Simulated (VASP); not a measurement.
# LaCo2B2 (I4/mmm) in VASP: single point with r2SCAN

Aim: the single point of LaCo2B2 with r2SCAN.

Program: VASP 6.6.1. These are calculated values, not measurements. Logs are shortened: lines on timing, memory, paths and dates and some standing lists are left out, and cuts for length are marked.

## 1. The cell of the first run

The structure is tetragonal, space group I4/mmm (No. 139). The conventional cell has a = 3.648 Å, b = 3.648 Å, c = 10.306 Å, α = 90.00°, β = 90.00°, γ = 90.00°. La (site symmetry 4/mmm) has 10 B at 2.88 to 3.86 Å and 8 Co at 3.16 Å and 4 La at 3.65 Å within 3.9 Å. Co (site symmetry -4m2) has 4 B at 2.23 Å and 4 Co at 2.58 Å within 3.0 Å. B (site symmetry 4mm) has 4 Co at 2.23 Å and 1 B at 2.58 Å and 4 La at 2.88 Å within 3.0 Å.

## 2. Single point, r2SCAN

POSCAR reads:

```
LaCo2B2
1.0
    0.0000000000      3.6480640000      0.0000000000
    3.6480640000      0.0000000000      0.0000000000
    1.8240320000      1.8240320000     -5.1531200000
La Co B
1 2 2
Direct
    0.0000000000      0.0000000000      0.0000000000
    0.7500000000      0.2500000000      0.5000000000
    0.2500000000      0.7500000000      0.5000000000
    0.3750000000      0.3750000000      0.2500000000
    0.6250000000      0.6250000000      0.7500000000
```

INCAR.step1 reads:

```
SYSTEM = LaCo2B2
ALGO = Normal ; EDIFF = 1E-5
ENCUT = 660 ; GGA = PE
GGA_COMPAT = .FALSE. ; ISMEAR = 1
LASPH = .TRUE. ; LCHARG = .FALSE.
LMAXMIX = 6 ; LREAL = .FALSE.
LWAVE = .TRUE. ; NBANDS = 26
NELM = 200 ; PREC = Accurate
SIGMA = 0.0252
```

INCAR.step2 reads:

```
SYSTEM = LaCo2B2
ALGO = Normal ; EDIFF = 1E-6
ENCUT = 660 ; GGA_COMPAT = .FALSE.
ISIF = 2 ; ISMEAR = 1
ISTART = 1 ; LASPH = .TRUE.
LCHARG = .FALSE. ; LMAXMIX = 6
LMIXTAU = .TRUE. ; LREAL = .FALSE.
LWAVE = .FALSE. ; METAGGA = R2SCAN
NBANDS = 26 ; NELM = 200
PREC = Accurate ; SIGMA = 0.0252
```

KPOINTS reads:

```
k-points
0
G
  7 7 7
  0 0 0
```

Potentials or basis: VASP PAW PBE potentials, release 64 (La, Co, B).

Launch:

```bash
> cat potpaw_PBE.64/La/POTCAR potpaw_PBE.64/Co/POTCAR potpaw_PBE.64/B/POTCAR > POTCAR
> cp INCAR.step1 INCAR
> mpirun -np 1 vasp_std > vasp.out
> cp INCAR.step2 INCAR
> mpirun -np 1 vasp_std > vasp.out
```

OUTCAR:

```text
SYSTEM = LaCo2B2
   EDIFF = 1E-6
   ENCUT = 660
   ISIF = 2
   ISMEAR = 1
   ISTART = 1
   LASPH = .TRUE.
   LREAL = .FALSE.
   METAGGA = R2SCAN
   NELM = 200
   PREC = Accurate

 ion  position               nearest neighbor table
   1  0.000  0.000  0.000-   5 2.88   5 2.88   5 2.88   4 2.88   5 2.88   4 2.88   4 2.88   4 2.88
                             3 3.16   2 3.16   3 3.16   2 3.16   2 3.16   3 3.16   3 3.16   2 3.16
   2  0.750  0.250  0.500-   4 2.23   4 2.23   5 2.23   5 2.23   3 2.58   3 2.58   3 2.58   3 2.58
                             1 3.16   1 3.16   1 3.16   1 3.16
   3  0.250  0.750  0.500-   4 2.23   4 2.23   5 2.23   5 2.23   2 2.58   2 2.58   2 2.58   2 2.58
                             1 3.16   1 3.16   1 3.16   1 3.16
   4  0.375  0.375  0.250-   2 2.23   3 2.23   3 2.23   2 2.23   1 2.88   1 2.88   1 2.88   1 2.88

   5  0.625  0.625  0.750-   3 2.23   2 2.23   2 2.23   3 2.23   1 2.88   1 2.88   1 2.88   1 2.88

  LATTYP: Found a body centered tetragonal cell.
 ALAT       =     3.6480640000
 C/A-ratio  =     2.8251258750

  Lattice vectors:

 A1 = (  -1.8240320000,   1.8240320000,   5.1531200000)
 A2 = (   1.8240320000,  -1.8240320000,   5.1531200000)
 A3 = (   1.8240320000,   1.8240320000,  -5.1531200000)

Analysis of symmetry for initial positions (statically):
=====================================================================
 Subroutine PRICEL returns:
 Original cell was already a primitive cell.

 Routine SETGRP: Setting up the symmetry group for a
 body centered tetragonal supercell.

 Subroutine GETGRP returns: Found 16 space group operations
 (whereof 16 operations were pure point group operations)
 out of a pool of 16 trial point group operations.

The static configuration has the point symmetry D_4h.

Analysis of symmetry for dynamics (positions and initial velocities):
=====================================================================
 Subroutine PRICEL returns:
 Original cell was already a primitive cell.

 Routine SETGRP: Setting up the symmetry group for a
 body centered tetragonal supercell.

 Subroutine GETGRP returns: Found 16 space group operations
 (whereof 16 operations were pure point group operations)
 out of a pool of 16 trial point group operations.

The dynamic configuration has the point symmetry D_4h.

 Subroutine INISYM returns: Found 16 space group operations
 (whereof 16 operations are pure point group operations),
 and found     1 'primitive' translations

[... 98 lines left out ...]
   ENCUT  =  660.0 eV  48.51 Ry    6.96 a.u.   7.64  7.64 12.07*2*pi/ulx,y,z
   NELM   =    200;   NELMIN=  2; NELMDL=  0     # of ELM steps
   EDIFF  = 0.1E-05   stopping-criterion for ELM
   LREAL  =      F    real-space projection
   EDIFFG = 0.1E-04   stopping-criterion for IOM
   NSW    =      0    number of steps for IOM
   IBRION =     -1    ionic relax: 0-MD 1-quasi-New 2-CG
   NFREE  =      0    steps in history (QN), initial steepest desc. (CG)
   ISIF   =      2    stress and relaxation
   ISYM   =      2    0-nonsym 1-usesym 2-fastsym
   POTIM  = 0.5000    time-step for ionic-motion
   TEBEG  =    0.0;   TEEND  =   0.0 temperature during run
   PSTRESS=    0.0 pullay stress
   NELECT =      35.0000    total number of electrons
   NUPDOWN=      -1.0000    fix difference up-down
   EMIN   =  10.00;   EMAX   =-10.00  energy-range for DOS
   EFERMI =   0.00;   METHOD = LEGACY
   ISMEAR =     1;   SIGMA  =   0.03  broadening in eV -4-tet -1-fermi 0-gaus
   EFERMI_NEDOS =   21; number of points for ismear=-14 and -15
   IALGO  =     38    algorithm
   IMIX   =      4    mixing-type and parameters
     AMIX     =   0.40;   BMIX     =  1.00
     AMIX_MAG =   1.60;   BMIX_MAG =  1.00
  volume/ion in A,a.u.               =      13.72        92.56
  Fermi-wavevector in a.u.,A,eV,Ry     =   1.308275  2.472282 23.287516  1.711584
  Thomas-Fermi vector in A             =   2.438953
   LORBIT       =      0    0 simple, 1 ext, 2 COOP (PROOUT), +10 PAW based schemes
   METAGGA = R2SCAN    functional components
   LHFCALC =     F    Hartree Fock is set to
   AEXX    =    0.0000 exact exchange contribution
   IVDW    =     0    specifies the selected vdW correction
   LEPSILON=     F    determine dielectric tensor
   LRPA    =     F    only Hartree local field effects (RPA)
 non-spin polarized calculation
 Methfessel and Paxton  Order N= 1 SIGMA  =   0.03
  energy-cutoff  :      660.00
  volume of cell :       68.58
 maximum number of plane-waves:      2670
   NGX = 15   NGY = 15   NGZ = 25

 number of electron      35.0000002 magnetization

 Free energy of the ion-electron system (eV)
  ---------------------------------------------------
  ext. energy  EPLUGINS =         0.00000000
  ---------------------------------------------------
  free energy    TOTEN  =       -71.21554625 eV

  energy without entropy =      -71.21510289  energy(sigma->0) =      -71.21539846

 E-fermi :   8.3907     XC(G=0): -12.4689

 val. band max:        8.3851245633   @ k =   0.4286   0.4286   0.1429
 cond. band min:       8.3968046594   @ k =   0.4286   0.2857   0.0000
 fundamental gap:      0.0116800961
 Fermi energy:         8.3907122977

 k-point     1 :       0.0000    0.0000    0.0000
  band No.  band energies     occupation
      1     -24.5503      2.00000
      2      -8.0102      2.00000
      3      -7.5529      2.00000
      4      -7.5529      2.00000
      5      -1.0687      2.00000
      6       2.5069      2.00000
[... 685 lines left out ...]
     25      11.9935      0.00000
     26      12.1419      0.00000

 [... further k-points ...]
[... 5 lines left out ...]
  --------------------------------------------------------------------------------------
  -------------------------------------------------------------------------------------
  Total       -5.0210262     -5.0210262     -9.1735318      0.0000000     -0.0000000      0.0000000
  in kB     -117.3026740   -117.3026740   -214.3147194      0.0000000     -0.0000000      0.0000000
  external PRESSURE =    -149.6400225 kB  Pullay stress =       0.0000000 kB

 VOLUME and BASIS-vectors are now :
 -----------------------------------------------------------------------------
  energy-cutoff  :      660.00
  volume of cell :       68.58
      direct lattice vectors                 reciprocal lattice vectors
     0.000000000  3.648064000  0.000000000     0.000000000  0.274117998  0.097028596
     3.648064000  0.000000000  0.000000000     0.274117998  0.000000000  0.097028596
     1.824032000  1.824032000 -5.153120000     0.000000000  0.000000000 -0.194057193

 POSITION                                       TOTAL-FORCE (eV/Angst)
 -----------------------------------------------------------------------------------
      0.00000      0.00000      0.00000         0.000000      0.000000      0.000000
      1.82403      3.64806     -2.57656         0.000000     -0.000000      0.000000
      3.64806      1.82403     -2.57656        -0.000000     -0.000000      0.000000
      1.82403      1.82403     -1.28828         0.000000      0.000000     -3.107541
      3.64806      3.64806     -3.86484        -0.000000     -0.000000      3.107541
 -----------------------------------------------------------------------------------
    total drift:                                0.000000      0.000000      0.000000

  FREE ENERGIE OF THE ION-ELECTRON SYSTEM (eV)
  ---------------------------------------------------
  free  energy   TOTEN  =       -71.2155462472 eV

  energy  without entropy=      -71.2151028942  energy(sigma->0) =      -71.21539846
```

OSZICAR.step1:

```text
N       E                     dE             d eps       ncg     rms          rms(c)
DAV:   1     0.265867073354E+03    0.26587E+03   -0.15729E+04  2192   0.231E+03
[... 10 lines left out ...]
DAV:  12    -0.332569898595E+02   -0.17386E-01   -0.46210E-01  3406   0.589E+00    0.243E+00
DAV:  13    -0.332441986609E+02    0.12791E-01   -0.28203E-02  3732   0.150E+00    0.213E+00
DAV:  14    -0.332202501980E+02    0.23948E-01   -0.44231E-02  3382   0.218E+00    0.927E-01
DAV:  15    -0.332133935043E+02    0.68567E-02   -0.20820E-02  3976   0.125E+00    0.389E-01
DAV:  16    -0.332119345604E+02    0.14589E-02   -0.37191E-03  3568   0.487E-01    0.241E-01
DAV:  17    -0.332114443201E+02    0.49024E-03   -0.21753E-03  4008   0.432E-01    0.884E-02
DAV:  18    -0.332113826650E+02    0.61655E-04   -0.48559E-04  3758   0.168E-01    0.447E-02
DAV:  19    -0.332113913344E+02   -0.86694E-05   -0.34643E-05  2672   0.646E-02
   1 F= -.33211391E+02 E0= -.33211378E+02  d E =-.404660E-04
```

Run time: 8.9 min. Hardware: 1 thread of Oxide Virtual Turin-like, shared host; peak memory 0.27 GiB.

Results:

```yaml
Free_energy: -71.2155 eV
Pressure: -15.0 GPa
Largest_force: 3.108 eV/Å
Band_gap_on_the_k_mesh: zero (an odd number of electrons rules out a gap without spin polarisation)
```

Forces on the atoms (eV/Å):
```
La   0.000  0.000  0.000
Co   0.000  0.000  0.000
Co   0.000  0.000  0.000
B    0.000  0.000 -3.108
B    0.000  0.000  3.108
```

Stress tensor (GPa, compression positive):
```
-11.73   0.00   0.00
  0.00 -11.73   0.00
  0.00   0.00 -21.43
```

Levels at points of the mesh, in eV from the Fermi level:
| k point | band 15 | band 16 | band 17 | band 18 | band 19 | band 20 |
| --- | --- | --- | --- | --- | --- | --- |
| (0.00, 0.00, 0.00) | -0.91 | -0.03 | 0.05 | 0.05 | 0.05 | 0.79 |

Caveat: the stress differs along the axes, from -21 to -12 GPa; the PAW data sets were made with another functional, which shifts forces and pressure a little; spin-orbit coupling is left out, which moves the levels of the heavy elements; the run has no spin polarisation.
